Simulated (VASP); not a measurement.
# LaTe in VASP: a series of runs

The runs below take LaTe through single point, with PBEsol.

Everything below comes from runs of VASP 6.6.1. Logs are shortened: lines on timing, memory, paths and dates and some standing lists are left out, and cuts for length are marked.

## Step 1: The cell of the first run

The structure is cubic, space group Pm-3m (No. 221). The conventional cell has a = 3.936 Å, b = 3.936 Å, c = 3.936 Å, α = 90.00°, β = 90.00°, γ = 90.00°. Within 4.5 Å of La (site symmetry m-3m) lie 8 Te at 3.41 Å and 6 La at 3.94 Å. Te (site symmetry m-3m) has 8 La at 3.41 Å and 6 Te at 3.94 Å within 4.5 Å.

## Step 2: Single point, PBEsol

File INCAR:

```
SYSTEM = LaTe
PREC = Accurate
ENCUT = 500
EDIFF = 1E-6
ISMEAR = 1
SIGMA = 0.05
LREAL = .FALSE.
LASPH = .TRUE.
NELM = 200
ALGO = Normal
ISIF = 2
LWAVE = .FALSE.
LCHARG = .FALSE.
GGA = PS
NBANDS = 16
GGA_COMPAT = .FALSE.
LMAXMIX = 6
```

File KPOINTS:

```
Automatic mesh
0
G
  9 9 9
  0 0 0
```

File POSCAR:

```
LaTe
1.0
    3.9360900000      0.0000000000      0.0000000000
    0.0000000000      3.9360900000      0.0000000000
    0.0000000000      0.0000000000      3.9360900000
La Te
1 1
Direct
    0.0000000000      0.0000000000      0.0000000000
    0.5000000000      0.5000000000      0.5000000000
```

Potentials or basis: VASP PAW PBE potentials, release 64 (La, Te).

Command:

```bash
$ cat potpaw_PBE.64/La/POTCAR potpaw_PBE.64/Te/POTCAR > POTCAR
$ mpirun -np 1 vasp_std > vasp.out
```

OUTCAR:

```text
SYSTEM = LaTe
   PREC = Accurate
   ENCUT = 500
   EDIFF = 1E-6
   ISMEAR = 1
   LREAL = .FALSE.
   LASPH = .TRUE.
   NELM = 200
   ISIF = 2
   GGA = PS

 ion  position               nearest neighbor table
   1  0.000  0.000  0.000-   2 3.41   2 3.41   2 3.41   2 3.41   2 3.41   2 3.41   2 3.41   2 3.41

   2  0.500  0.500  0.500-   1 3.41   1 3.41   1 3.41   1 3.41   1 3.41   1 3.41   1 3.41   1 3.41

  LATTYP: Found a simple cubic cell.
 ALAT       =     3.9360900000

  Lattice vectors:

 A1 = (   3.9360900000,   0.0000000000,   0.0000000000)
 A2 = (   0.0000000000,   3.9360900000,   0.0000000000)
 A3 = (   0.0000000000,   0.0000000000,   3.9360900000)

Analysis of symmetry for initial positions (statically):
=====================================================================
 Subroutine PRICEL returns:
 Original cell was already a primitive cell.

 Routine SETGRP: Setting up the symmetry group for a
 simple cubic supercell.

 Subroutine GETGRP returns: Found 48 space group operations
 (whereof 48 operations were pure point group operations)
 out of a pool of 48 trial point group operations.

The static configuration has the point symmetry O_h .

Analysis of symmetry for dynamics (positions and initial velocities):
=====================================================================
 Subroutine PRICEL returns:
 Original cell was already a primitive cell.

 Routine SETGRP: Setting up the symmetry group for a
 simple cubic supercell.

 Subroutine GETGRP returns: Found 48 space group operations
 (whereof 48 operations were pure point group operations)
 out of a pool of 48 trial point group operations.

The dynamic configuration has the point symmetry O_h .

 Subroutine INISYM returns: Found 48 space group operations
 (whereof 48 operations are pure point group operations),
 and found     1 'primitive' translations

----------------------------------------------------------------------------------------

                                     Primitive cell

  volume of cell :      60.9811

  direct lattice vectors                    reciprocal lattice vectors
     3.936090000  0.000000000  0.000000000     0.254059231  0.000000000  0.000000000
     0.000000000  3.936090000  0.000000000     0.000000000  0.254059231  0.000000000
     0.000000000  0.000000000  3.936090000     0.000000000  0.000000000  0.254059231

  length of vectors
     3.936090000  3.936090000  3.936090000     0.254059231  0.254059231  0.254059231

  position of ions in fractional coordinates (direct lattice)
     0.000000000  0.000000000  0.000000000
     0.500000000  0.500000000  0.500000000

  ion indices of the primitive-cell ions
   primitive index   ion index
                 1           1
                 2           2

----------------------------------------------------------------------------------------

 KPOINTS: Automatic mesh

Automatic generation of k-mesh.
 Grid dimensions read from file:
 generate k-points for:    9    9    9

 Generating k-lattice:

  Cartesian coordinates                     Fractional coordinates (reciprocal lattice)
     0.028228803  0.000000000  0.000000000     0.111111111  0.000000000  0.000000000
     0.000000000  0.028228803  0.000000000     0.000000000  0.111111111  0.000000000
     0.000000000  0.000000000  0.028228803     0.000000000  0.000000000  0.111111111

  Length of vectors
     0.028228803  0.028228803  0.028228803

  Shift w.r.t. Gamma in fractional coordinates (k-lattice)
     0.000000000  0.000000000  0.000000000

 Subroutine IBZKPT returns following result:
 ===========================================

 Found     35 irreducible k-points:

 Following reciprocal coordinates:
            Coordinates               Weight
  0.000000  0.000000  0.000000      1.000000
  0.111111  0.000000  0.000000      6.000000
  0.222222  0.000000  0.000000      6.000000
  0.333333  0.000000  0.000000      6.000000
  0.444444  0.000000  0.000000      6.000000
  0.111111  0.111111  0.000000     12.000000
[... 16 lines left out ...]
  0.333333  0.333333  0.111111     24.000000
  0.444444  0.333333  0.111111     48.000000
 [... further k-points ...]
   k-points           NKPTS =     35   k-points in BZ     NKDIM =     35   number of bands    NBANDS=     16
   number of dos      NEDOS =    301   number of ions     NIONS =      2
   total plane-waves  NPLWV =  27000
   dimension x,y,z NGX =    30 NGY =   30 NGZ =   30
   dimension x,y,z NGXF=    60 NGYF=   60 NGZF=   60
   ions per type =               1   1
   NGX,Y,Z   is equivalent  to a cutoff of  12.67, 12.67, 12.67 a.u.
   NGXF,Y,Z  is equivalent  to a cutoff of  25.34, 25.34, 25.34 a.u.
 SYSTEM =  LaTe
   PREC   = accura    normal or accurate (medium, high low for compatibility)
   ISTART =      0    job   : 0-new  1-cont  2-samecut
   ICHARG =      2    charge: 1-file 2-atom 10-const
   ISPIN  =      1    spin polarized calculation?
   LNONCOLLINEAR =      F non collinear calculations
   LSORBIT =      F    spin-orbit coupling
   LASPH  =      T    aspherical Exc in radial PAW
   ENCUT  =  500.0 eV  36.75 Ry    6.06 a.u.   7.18  7.18  7.18*2*pi/ulx,y,z
   NELM   =    200;   NELMIN=  2; NELMDL= -5     # of ELM steps
   EDIFF  = 0.1E-05   stopping-criterion for ELM
   LREAL  =      F    real-space projection
   EDIFFG = 0.1E-04   stopping-criterion for IOM
   NSW    =      0    number of steps for IOM
   IBRION =     -1    ionic relax: 0-MD 1-quasi-New 2-CG
   NFREE  =      0    steps in history (QN), initial steepest desc. (CG)
   ISIF   =      2    stress and relaxation
   ISYM   =      2    0-nonsym 1-usesym 2-fastsym
   POTIM  = 0.5000    time-step for ionic-motion
   TEBEG  =    0.0;   TEEND  =   0.0 temperature during run
   PSTRESS=    0.0 pullay stress
   NELECT =      17.0000    total number of electrons
   NUPDOWN=      -1.0000    fix difference up-down
   EMIN   =  10.00;   EMAX   =-10.00  energy-range for DOS
   EFERMI =   0.00;   METHOD = LEGACY
   ISMEAR =     1;   SIGMA  =   0.05  broadening in eV -4-tet -1-fermi 0-gaus
   EFERMI_NEDOS =   21; number of points for ismear=-14 and -15
   IALGO  =     38    algorithm
   IMIX   =      4    mixing-type and parameters
     AMIX     =   0.40;   BMIX     =  1.00
     AMIX_MAG =   1.60;   BMIX_MAG =  1.00
  volume/ion in A,a.u.               =      30.49       205.76
  Fermi-wavevector in a.u.,A,eV,Ry     =   1.069447  2.020963 15.561226  1.143718
  Thomas-Fermi vector in A             =   2.205127
   LORBIT       =      0    0 simple, 1 ext, 2 COOP (PROOUT), +10 PAW based schemes
   GGA     = PS    functional components
   LHFCALC =     F    Hartree Fock is set to
   AEXX    =    0.0000 exact exchange contribution
   IVDW    =     0    specifies the selected vdW correction
   LEPSILON=     F    determine dielectric tensor
   LRPA    =     F    only Hartree local field effects (RPA)
 non-spin polarized calculation
 Methfessel and Paxton  Order N= 1 SIGMA  =   0.05
  energy-cutoff  :      500.00
  volume of cell :       60.98
 maximum number of plane-waves:      1562
 NGX is ok and might be reduce to    30
   NGX = 15   NGY = 15   NGZ = 15

 number of electron      17.0000000 magnetization

 Free energy of the ion-electron system (eV)
  ---------------------------------------------------
  ext. energy  EPLUGINS =         0.00000000
  ---------------------------------------------------
  free energy    TOTEN  =       -11.86811128 eV

  energy without entropy =      -11.86662365  energy(sigma->0) =      -11.86761540

 E-fermi :   8.9076     XC(G=0): -10.1629

 val. band max:        8.9055864654   @ k =   0.3333   0.3333   0.0000
 cond. band min:       9.0148013553   @ k =   0.2222   0.2222   0.1111
 fundamental gap:      0.1092148899
 Fermi energy:         8.9076206991

 k-point     1 :       0.0000    0.0000    0.0000
  band No.  band energies     occupation
      1     -24.2510      2.00000
      2      -7.7516      2.00000
      3      -7.7516      2.00000
      4      -7.7516      2.00000
      5      -3.2592      2.00000
      6       7.4785      2.00000
[... 8 lines left out ...]
     15      11.0129      0.00000
     16      11.0129      0.00000

 k-point     2 :       0.1111    0.0000    0.0000
  band No.  band energies     occupation
      1     -24.2462      2.00000
      2      -7.8446      2.00000
      3      -7.7434      2.00000
      4      -7.7434      2.00000
      5      -3.1335      2.00000
      6       6.5321      2.00000
[... 8 lines left out ...]
     15      10.9261      0.00000
     16      10.9262      0.00000

 k-point     3 :       0.2222    0.0000    0.0000
  band No.  band energies     occupation
      1     -24.2341      2.00000
      2      -8.0645      2.00000
      3      -7.7226      2.00000
      4      -7.7226      2.00000
      5      -2.8128      2.00000
      6       5.3140      2.00000
[... 8 lines left out ...]
     15      10.8170      0.00000
     16      10.8170      0.00000

 k-point     4 :       0.3333    0.0000    0.0000
  band No.  band energies     occupation
      1     -24.2202      2.00000
      2      -8.2931      2.00000
      3      -7.6987      2.00000
      4      -7.6987      2.00000
      5      -2.4293      2.00000
      6       4.2693      2.00000
[... 8 lines left out ...]
     15      10.7714      0.00000
     16      10.7714      0.00000
[... 324 lines left out ...]
 k-point    22 :       0.4444    0.2222    0.1111
  band No.  band energies     occupation
      1     -24.1907      2.00000
      2      -8.3266      2.00000
      3      -7.9135      2.00000
      4      -7.7270      2.00000
      5      -2.2202      2.00000
      6       4.3328      2.00000
[... 8 lines left out ...]
     15      10.7088      0.00000
     16      10.7765      0.00000

 k-point    23 :       0.3333    0.3333    0.1111
  band No.  band energies     occupation
      1     -24.1863      2.00000
      2      -8.1691      2.00000
      3      -8.1041      2.00000
      4      -7.7219      2.00000
      5      -2.2910      2.00000
      6       4.8690      2.00000
[... 8 lines left out ...]
     15      10.6746      0.00000
     16      10.8119      0.00000

 k-point    24 :       0.4444    0.3333    0.1111
  band No.  band energies     occupation
      1     -24.1776      2.00000
      2      -8.2572      2.00000
      3      -8.0944      2.00000
      4      -7.7076      2.00000
      5      -2.2651      2.00000
      6       4.7787      2.00000
[... 8 lines left out ...]
     15      10.6865      0.00000
     16      10.7830      0.00000

 [... further k-points ...]
[... 5 lines left out ...]
  --------------------------------------------------------------------------------------
  -------------------------------------------------------------------------------------
  Total       -1.1053004     -1.1053004     -1.1053004     -0.0000000     -0.0000000      0.0000000
  in kB      -29.0399500    -29.0399500    -29.0399500     -0.0000000     -0.0000000      0.0000000
  external PRESSURE =     -29.0399500 kB  Pullay stress =       0.0000000 kB

 VOLUME and BASIS-vectors are now :
 -----------------------------------------------------------------------------
  energy-cutoff  :      500.00
  volume of cell :       60.98
      direct lattice vectors                 reciprocal lattice vectors
     3.936090000  0.000000000  0.000000000     0.254059231  0.000000000  0.000000000
     0.000000000  3.936090000  0.000000000     0.000000000  0.254059231  0.000000000
     0.000000000  0.000000000  3.936090000     0.000000000  0.000000000  0.254059231

 POSITION                                       TOTAL-FORCE (eV/Angst)
 -----------------------------------------------------------------------------------
      0.00000      0.00000      0.00000         0.000000      0.000000      0.000000
      1.96805      1.96805      1.96805         0.000000      0.000000      0.000000
 -----------------------------------------------------------------------------------
    total drift:                               -0.000000     -0.000000     -0.000000

  FREE ENERGIE OF THE ION-ELECTRON SYSTEM (eV)
  ---------------------------------------------------
  free  energy   TOTEN  =       -11.8681112784 eV

  energy  without entropy=      -11.8666236550  energy(sigma->0) =      -11.86761540
```

It took 35 s on 1 thread of Intel Xeon 8481C, shared host; peak memory 0.2 GiB.

Results:

```
Free energy            : -11.8681 eV
Pressure               : -2.9 GPa
Band gap on the k mesh : zero (an odd number of electrons rules out a gap without spin polarisation)
```

Levels at points of the mesh, in eV from the Fermi level:
| k point | band 5 | band 6 | band 7 | band 8 | band 9 | band 10 | band 11 | band 12 | band 13 | band 14 |
| --- | --- | --- | --- | --- | --- | --- | --- | --- | --- | --- |
| (0.00, 0.00, 0.00) | -12.17 | -1.43 | -1.43 | -1.43 | -1.19 | -1.19 | 1.53 | 1.53 | 1.53 | 1.72 |

Caveat: the PAW data sets were made with another functional, which shifts forces and pressure a little; spin-orbit coupling is left out, which moves the levels of the heavy elements; an odd number of electrons without spin polarisation forces a metal; a magnetic or distorted state may lie lower.

## Step 3: Single point, PBEsol

File INCAR:

```
PREC     = Accurate       # precision mode
ENCUT    = 500            # plane-wave cutoff, eV
EDIFF    = 1E-6           # SCF threshold, eV
ISMEAR   = 1              # smearing method
SIGMA    = 0.05           # smearing width, eV
LREAL    = F              # projectors in reciprocal space
LASPH    = T              # aspherical terms in the spheres
NELM     = 200            # most SCF steps
ALGO     = Normal         # electronic algorithm
ISIF     = 2              # what is computed and relaxed
LWAVE    = F              # write WAVECAR
LCHARG   = F              # write CHGCAR
GGA      = PS             # functional
NBANDS   = 16             # bands
GGA_COMPAT= F            
LMAXMIX  = 6              # l up to which the mixer works
```

File KPOINTS:

```
Automatic mesh
0
Gamma
  9 9 9
```

File POSCAR:

```
LaTe
1.0
    4.0016915000      0.0000000000      0.0000000000
    0.0000000000      4.0016915000      0.0000000000
    0.0000000000      0.0000000000      3.8080956732
La Te
1 1
Direct
    0.0000000000      0.0000000000      0.0000000000
    0.5000000000      0.5000000000      0.5000000000
```

Potentials or basis: VASP PAW PBE potentials, release 64 (La, Te).

Command:

```bash
$ cat potpaw_PBE.64/La/POTCAR potpaw_PBE.64/Te/POTCAR > POTCAR
$ mpirun -np 1 vasp_std > vasp.out
```

It took 62 s on 1 thread of Intel Xeon 8481C, shared host; peak memory 0.24 GiB.

The run converged. Its results:

```yaml
Free_energy: -11.8450 eV
Pressure: -2.8 GPa
Band_gap_on_the_k_mesh: zero (an odd number of electrons rules out a gap without spin polarisation)
```

Stress tensor (GPa, compression positive):
```
-4.10  0.00  0.00
 0.00 -4.10  0.00
 0.00  0.00 -0.30
```

Levels at points of the mesh, in eV from the Fermi level:
```
           k point  band 5  band 6  band 7  band 8  band 9  band 10  band 11  band 12  band 13  band 14
(0.00, 0.00, 0.00)  -12.22   -1.64   -1.64   -1.29   -1.20    -1.12     1.48     1.48     1.53     1.68
```

Caveat: the PAW data sets were made with another functional, which shifts forces and pressure a little; spin-orbit coupling is left out, which moves the levels of the heavy elements; an odd number of electrons without spin polarisation forces a metal; a magnetic or distorted state may lie lower.

(Part 1 of 2 ends here.)

The gap in the log of VASP goes by the Fermi energy; the results here count the filled bands.